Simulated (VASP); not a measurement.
# SnSeS in VASP: further runs, part 2 of 2

VASP 6.6.1. The steps go on from the part before.

### 3 Single point, PBE+D3(BJ)

This run uses another cell than the first one.

Input file INCAR:

```
SYSTEM = SnSeS
  PREC = Accurate
  ENCUT = 400
  EDIFF = 1E-6
  ISMEAR = 0
  SIGMA = 0.02
  LREAL = .False.
  LASPH = .True.
  NELM = 120
  ALGO = Normal
  ISIF = 2
  LWAVE = .False.
  LCHARG = .False.
  LDIPOL = .True.
  IDIPOL = 3
  DIPOL = 0.5 0.5 0.501
  GGA = PE
  IVDW = 12
  NBANDS = 20
  GGA_COMPAT = .False.
  NELMDL = -8
```

Input file KPOINTS:

```
regular mesh
0
Gamma
  9 9 1
  0 0 0
```

Input file POSCAR:

```
SnSeS
1.0
    3.6200000000      0.0000000000      0.0000000000
   -1.8100000000      3.1350119617      0.0000000000
    0.0000000000      0.0000000000     32.1457782721
Se Sn S
1 1 1
Direct
    0.0000000000      0.0000000000      0.4498985824
    0.3333333333      0.6666666667      0.5024903733
    0.6666666667      0.3333333333      0.5499739321
```

Potentials or basis: VASP PAW PBE potentials, release 64 (Se, Sn_d, S).

Command:

```bash
$ cat potpaw_PBE.64/Se/POTCAR potpaw_PBE.64/Sn_d/POTCAR potpaw_PBE.64/S/POTCAR > POTCAR
$ mpirun -np 1 vasp_std > vasp.out
```

OUTCAR:

```text
SYSTEM = SnSeS
   PREC = Accurate
   ENCUT = 400
   EDIFF = 1E-6
   ISMEAR = 0
   LREAL = .False.
   LASPH = .True.
   NELM = 120
   ISIF = 2
   GGA = PE
   IVDW = 12
   NELMDL = -8
 IVDW          = 12

 ion  position               nearest neighbor table
   1  0.000  0.000  0.450-   2 2.69   2 2.69   2 2.69
   2  0.333  0.667  0.502-   3 2.59   3 2.59   3 2.59   1 2.69   1 2.69   1 2.69
   3  0.667  0.333  0.550-   2 2.59   2 2.59   2 2.59

  LATTYP: Found a hexagonal cell.
 ALAT       =     3.6200000000
 C/A-ratio  =     8.8800492464

  Lattice vectors:

 A1 = (   3.6200000000,   0.0000000000,   0.0000000000)
 A2 = (  -1.8100000000,   3.1350119617,   0.0000000000)
 A3 = (   0.0000000000,   0.0000000000,  32.1457782721)

Analysis of symmetry for initial positions (statically):
=====================================================================
 Subroutine PRICEL returns:
 Original cell was already a primitive cell.

 Routine SETGRP: Setting up the symmetry group for a
 hexagonal supercell.

 Subroutine GETGRP returns: Found  6 space group operations
 (whereof  6 operations were pure point group operations)
 out of a pool of 24 trial point group operations.

The static configuration has the point symmetry C_3v.

Analysis of symmetry for dynamics (positions and initial velocities):
=====================================================================
 Subroutine PRICEL returns:
 Original cell was already a primitive cell.

 Routine SETGRP: Setting up the symmetry group for a
 hexagonal supercell.

 Subroutine GETGRP returns: Found  6 space group operations
 (whereof  6 operations were pure point group operations)
 out of a pool of 24 trial point group operations.

The dynamic configuration has the point symmetry C_3v.

 Subroutine INISYM returns: Found  6 space group operations
 (whereof  6 operations are pure point group operations),
 and found     1 'primitive' translations

----------------------------------------------------------------------------------------

                                     Primitive cell

  volume of cell :     364.8142

  direct lattice vectors                    reciprocal lattice vectors
     3.620000000  0.000000000  0.000000000     0.276243094  0.159489025  0.000000000
    -1.810000000  3.135011962  0.000000000     0.000000000  0.318978049  0.000000000
     0.000000000  0.000000000 32.145778272     0.000000000  0.000000000  0.031108284

  length of vectors
     3.620000000  3.620000000 32.145778272     0.318978049  0.318978049  0.031108284

  position of ions in fractional coordinates (direct lattice)
     0.000000000  0.000000000  0.449898582
     0.333333333  0.666666667  0.502490373
     0.666666667  0.333333333  0.549973932

  ion indices of the primitive-cell ions
   primitive index   ion index
                 1           1
                 2           2
                 3           3

----------------------------------------------------------------------------------------

 KPOINTS: regular mesh

Automatic generation of k-mesh.
 Grid dimensions read from file:
 generate k-points for:    9    9    1

 Generating k-lattice:

  Cartesian coordinates                     Fractional coordinates (reciprocal lattice)
[... 23 lines left out ...]
  0.222222  0.111111  0.000000     12.000000
  0.333333  0.111111  0.000000     12.000000
  0.444444  0.111111  0.000000      6.000000
  0.222222  0.222222  0.000000      6.000000
  0.333333  0.222222  0.000000     12.000000
  0.333333  0.333333  0.000000      2.000000
   k-points           NKPTS =     12   k-points in BZ     NKDIM =     12   number of bands    NBANDS=     20
   number of dos      NEDOS =    301   number of ions     NIONS =      3
   total plane-waves  NPLWV = 120960
   dimension x,y,z NGX =    24 NGY =   24 NGZ =  210
   dimension x,y,z NGXF=    48 NGYF=   48 NGZF=  420
   ions per type =               1   1   1
   NGX,Y,Z   is equivalent  to a cutoff of  11.02, 11.02, 10.86 a.u.
   NGXF,Y,Z  is equivalent  to a cutoff of  22.04, 22.04, 21.72 a.u.
 SYSTEM =  SnSeS
   PREC   = accura    normal or accurate (medium, high low for compatibility)
   ISTART =      0    job   : 0-new  1-cont  2-samecut
   ICHARG =      2    charge: 1-file 2-atom 10-const
   ISPIN  =      1    spin polarized calculation?
   LNONCOLLINEAR =      F non collinear calculations
   LSORBIT =      F    spin-orbit coupling
   LASPH  =      T    aspherical Exc in radial PAW
   ENCUT  =  400.0 eV  29.40 Ry    5.42 a.u.   5.90  5.90 52.42*2*pi/ulx,y,z
   NELM   =    120;   NELMIN=  2; NELMDL= -8     # of ELM steps
   EDIFF  = 0.1E-05   stopping-criterion for ELM
   LREAL  =      F    real-space projection
   EDIFFG = 0.1E-04   stopping-criterion for IOM
   NSW    =      0    number of steps for IOM
   IBRION =     -1    ionic relax: 0-MD 1-quasi-New 2-CG
   NFREE  =      0    steps in history (QN), initial steepest desc. (CG)
   ISIF   =      2    stress and relaxation
   ISYM   =      2    0-nonsym 1-usesym 2-fastsym
   POTIM  = 0.5000    time-step for ionic-motion
   TEBEG  =    0.0;   TEEND  =   0.0 temperature during run
   PSTRESS=    0.0 pullay stress
   NELECT =      26.0000    total number of electrons
   NUPDOWN=      -1.0000    fix difference up-down
   EMIN   =  10.00;   EMAX   =-10.00  energy-range for DOS
   EFERMI =   0.00;   METHOD = LEGACY
   ISMEAR =     0;   SIGMA  =   0.02  broadening in eV -4-tet -1-fermi 0-gaus
   EFERMI_NEDOS =   21; number of points for ismear=-14 and -15
   IALGO  =     38    algorithm
   IMIX   =      4    mixing-type and parameters
     AMIX     =   0.40;   BMIX     =  1.00
     AMIX_MAG =   1.60;   BMIX_MAG =  1.00
  volume/ion in A,a.u.               =     121.60       820.63
  Fermi-wavevector in a.u.,A,eV,Ry     =   0.678748  1.282648  6.268193  0.460699
  Thomas-Fermi vector in A             =   1.756743
   LORBIT       =      0    0 simple, 1 ext, 2 COOP (PROOUT), +10 PAW based schemes
   GGA     = PE    functional components
   LHFCALC =     F    Hartree Fock is set to
   AEXX    =    0.0000 exact exchange contribution
   IVDW    =    12    specifies the selected vdW correction
   LEPSILON=     F    determine dielectric tensor
   LRPA    =     F    only Hartree local field effects (RPA)
 non-spin polarized calculation
 Gauss-broadening in eV      SIGMA  =   0.02
  energy-cutoff  :      400.00
  volume of cell :      364.81
 maximum number of plane-waves:      6662
 NGX is ok and might be reduce to    24
   NGX = 11   NGY = 11   NGZ =105

 number of electron      26.0000001 magnetization

 dipolmoment           0.000000      0.000000      0.020259 electrons x Angstroem

 Free energy of the ion-electron system (eV)
  ---------------------------------------------------
  ext. energy  EPLUGINS =         0.00000000
  ---------------------------------------------------
  free energy    TOTEN  =       -12.36064510 eV

  energy without entropy =      -12.36064510  energy(sigma->0) =      -12.36064510

 E-fermi :  -3.4362     XC(G=0):  -2.2116

 val. band max:       -3.5257907242   @ k =   0.0000   0.0000   0.0000
 cond. band min:      -2.8970262412   @ k =   0.4444   0.0000   0.0000
 fundamental gap:      0.6287644830
 Fermi energy:        -3.4361993632

 k-point     1 :       0.0000    0.0000    0.0000
  band No.  band energies     occupation
      1     -25.1057      2.00000
      2     -25.1057      2.00000
      3     -25.0438      2.00000
      4     -25.0229      2.00000
      5     -25.0229      2.00000
      6     -17.8096      2.00000
[... 265 lines left out ...]
     19       5.0270      0.00000
     20       5.4440      0.00000

------------------------ aborting loop because EDIFF is reached ----------------------------------------

 vacuum level on the upper side and lower side of the slab       (xc-potential included)         0.150        -0.165

 Edisp (eV)   -0.76953

 E8    (eV) :    -0.3485

  FORCE on cell =-STRESS in cart. coord.  units (eV):
  Direction    XX          YY          ZZ          XY          YZ          ZX
  --------------------------------------------------------------------------------------
  -------------------------------------------------------------------------------------
  Total       2.01418     2.01418    -0.92097     0.00000    -0.00000     0.00000
  in kB       8.84581     8.84581    -4.04468     0.00000    -0.00000     0.00000
  external pressure =        4.55 kB  Pullay stress =        0.00 kB

 VOLUME and BASIS-vectors are now :
 -----------------------------------------------------------------------------
  energy-cutoff  :      400.00
  volume of cell :      364.81
      direct lattice vectors                 reciprocal lattice vectors
     3.620000000  0.000000000  0.000000000     0.276243094  0.159489025  0.000000000
    -1.810000000  3.135011962  0.000000000     0.000000000  0.318978049  0.000000000
     0.000000000  0.000000000 32.145778272     0.000000000  0.000000000  0.031108284

 POSITION                                       TOTAL-FORCE (eV/Angst)
 -----------------------------------------------------------------------------------
      0.00000      0.00000     14.46234         0.000000      0.000000      0.297887
     -0.00000      2.09001     16.15294         0.000000     -0.000000     -0.044021
      1.81000      1.04500     17.67934        -0.000000     -0.000000     -0.253866
 -----------------------------------------------------------------------------------
    total drift:                               -0.000000     -0.000000     -0.000139

  FREE ENERGIE OF THE ION-ELECTRON SYSTEM (eV)
  ---------------------------------------------------
  free  energy   TOTEN  =       -13.1301706830 eV

  energy  without entropy=      -13.1301706830  energy(sigma->0) =      -13.13017068

 vacuum level on the upper side and lower side of the slab         2.237         1.915
```

OSZICAR:

```text
N       E                     dE             d eps       ncg     rms          rms(c)
DAV:   1     0.172129032693E+03    0.17213E+03   -0.94641E+03   576   0.800E+02
DAV:   2     0.838236706237E+01   -0.16375E+03   -0.15797E+03   648   0.202E+02
DAV:   3    -0.121509711824E+02   -0.20533E+02   -0.20276E+02   616   0.825E+01
[... 17 lines left out ...]
DAV:  21    -0.123606323215E+02   -0.23825E-04   -0.50717E-07   516   0.341E-03    0.301E-03
DAV:  22    -0.123606411398E+02   -0.88183E-05   -0.13280E-07   532   0.148E-03    0.134E-03
DAV:  23    -0.123606429968E+02   -0.18570E-05   -0.40192E-08   532   0.108E-03    0.773E-04
DAV:  24    -0.123606448644E+02   -0.18676E-05   -0.34152E-08   488   0.840E-04    0.435E-04
DAV:  25    -0.123606450989E+02   -0.23442E-06   -0.19783E-09   488   0.373E-04
   1 F= -.13130171E+02 E0= -.13130171E+02  d E =-.537286E-12
```

It took 87 s on 1 thread of Intel Xeon (Emerald Rapids), shared host; peak memory 0.37 GiB.

What came out:

- Free energy: -13.1302 eV
- Largest force: 0.298 eV/Å
- Band gap on the k mesh: 0.63 eV (least direct gap 1.32 eV)
- Dispersion energy per atom: -0.257 eV

Forces on the atoms (eV/Å):
```
Se   0.000  0.000  0.298
Sn   0.000  0.000 -0.044
S    0.000  0.000 -0.254
```

Caveat: semilocal functionals underestimate gaps, and a narrow one can read as zero; spin-orbit coupling is left out, which moves the levels of the heavy elements.

### 4 Single point, PBE+D3(BJ)

Input file INCAR:

```
PREC = Accurate
ENCUT = 400
EDIFF = 1E-6
ISMEAR = 0
SIGMA = 0.02
LREAL = False
LASPH = True
NELM = 120
ALGO = Normal
ISIF = 2
LWAVE = False
LCHARG = False
LDIPOL = True
IDIPOL = 3
DIPOL = 0.5 0.5 0.501
GGA = PE
IVDW = 12
NBANDS = 20
GGA_COMPAT = False
NELMDL = -8
```

Input file KPOINTS:

```
Automatic mesh
0
Gamma
  9 9 1
```

Input file POSCAR:

```
SnSeS
1.0
    3.9320000000      0.0000000000      0.0000000000
   -1.9660000000      3.4052118877      0.0000000000
    0.0000000000      0.0000000000     32.1457782721
Se Sn S
1 1 1
Direct
    0.0000000000      0.0000000000      0.4550936658
    0.3333333333      0.6666666667      0.5022251962
    0.6666666667      0.3333333333      0.5447788486
```

Command:

```bash
$ cat potpaw_PBE.64/Se/POTCAR potpaw_PBE.64/Sn_d/POTCAR potpaw_PBE.64/S/POTCAR > POTCAR
$ mpirun -np 1 vasp_std > vasp.out
```

Wall time 1.9 min (1 thread of Intel Xeon 8481C, shared host); peak memory 0.44 GiB.

Results (log left out):

| Quantity | Value |
| --- | --- |
| Free energy | -13.0645 eV |
| Largest force | 0.350 eV/Å |
| Band gap on the k mesh | 1.31 eV (least direct gap 1.49 eV) |
| Dispersion energy per atom | -0.223 eV |

Forces in eV/Å, atoms in the order of the input:
```
Se   0.000  0.000 -0.350
Sn   0.000  0.000  0.089
S    0.000  0.000  0.260
```

Levels at points of the mesh, in eV from the valence-band top:
```tsv
k point	band 10	band 11	band 12	band 13	band 14	band 15	band 16	band 17
(0.00, 0.00, 0.00)	-0.85	-0.33	-0.10	-0.10	1.45	3.08	4.73	4.73
```

Caveat: spin-orbit coupling is left out, which moves the levels of the heavy elements.

### 5 Single point, PBE+D3(BJ)

This run uses another cell than the first one.

Input file INCAR:

```
SYSTEM = SnSeS
PREC = Accurate ; ENCUT = 400
EDIFF = 1E-6 ; ISMEAR = 0
SIGMA = 0.02 ; LREAL = .FALSE.
LASPH = .TRUE. ; NELM = 120
ALGO = Normal ; ISIF = 2
LWAVE = .FALSE. ; LCHARG = .FALSE.
LDIPOL = .TRUE. ; IDIPOL = 3
DIPOL = 0.5 0.5 0.501 ; GGA = PE
IVDW = 12 ; NBANDS = 20
GGA_COMPAT = .FALSE. ; NELMDL = -8
```

Input file KPOINTS:

```
Automatic mesh
0
G
  9 9 1
  0 0 0
```

Input file POSCAR:

```
SnSeS
1.0
    3.8700000000      0.0000000000      0.0000000000
   -1.9350000000      3.3515183127      0.0000000000
    0.0000000000      0.0000000000     32.1457782721
Se Sn S
1 1 1
Direct
    0.0000000000      0.0000000000      0.4488564549
    0.3333333333      0.6666666667      0.5025435675
    0.6666666667      0.3333333333      0.5510160596
```

Command:

```bash
$ cat potpaw_PBE.64/Se/POTCAR potpaw_PBE.64/Sn_d/POTCAR potpaw_PBE.64/S/POTCAR > POTCAR
$ mpirun -np 1 vasp_std > vasp.out
```

It took 2.5 min on 1 thread of Intel Xeon 8481C, shared host; peak memory 0.44 GiB.

Results (log left out):

| Item | Value |
| --- | --- |
| Free energy | -12.9820 eV |
| Largest force | 1.180 eV/Å |
| Band gap on the k mesh | 0.64 eV (least direct gap 1.09 eV) |
| Dispersion energy per atom | -0.221 eV |

Forces on the atoms (eV/Å):
```
Se   0.000  0.000  1.180
Sn   0.000  0.000 -0.070
S    0.000  0.000 -1.110
```

Levels at points of the mesh, in eV from the valence-band top:
```tsv
k point	band 9	band 10	band 11	band 12	band 13	band 14	band 15	band 16	band 17	band 18
(0.00, 0.00, 0.00)	-1.24	-0.82	-0.82	0.00	0.00	1.20	3.12	4.55	4.55	5.60
```

Caveat: semilocal functionals underestimate gaps, and a narrow one can read as zero; spin-orbit coupling is left out, which moves the levels of the heavy elements.

### 6 The runs side by side

| cell | gap on the mesh (eV) | largest force (eV/Å) |
| --- | --- | --- |
| a = 3.932, b = 3.932, c = 32.146 Å, angles 90.0, 90.0, 120.0°, 3 atoms, atomic positions A | 1.13 | 0.25 |
| a = 3.620, b = 3.620, c = 32.146 Å, angles 90.0, 90.0, 120.0°, 3 atoms, atomic positions B | 0.63 | 0.30 |
| a = 3.932, b = 3.932, c = 32.146 Å, angles 90.0, 90.0, 120.0°, 3 atoms, atomic positions C | 1.31 | 0.35 |
| a = 3.870, b = 3.870, c = 32.146 Å, angles 90.0, 90.0, 120.0°, 3 atoms, atomic positions D | 0.64 | 1.18 |

Alike in all rows: task single point; level PBE+D3(BJ); potentials or basis VASP PAW PBE potentials, release 64 (Se, Sn_d, S); no spin polarisation; k mesh 9 × 9 × 1; cutoff (eV) 400; smearing gaussian 0.02 eV.

Caveats: spin-orbit coupling is left out, which moves the levels of the heavy elements; semilocal functionals underestimate gaps, and a narrow one can read as zero (at least some runs).

Total energies depend on the potentials used, so only differences within one code and one set of settings carry meaning.
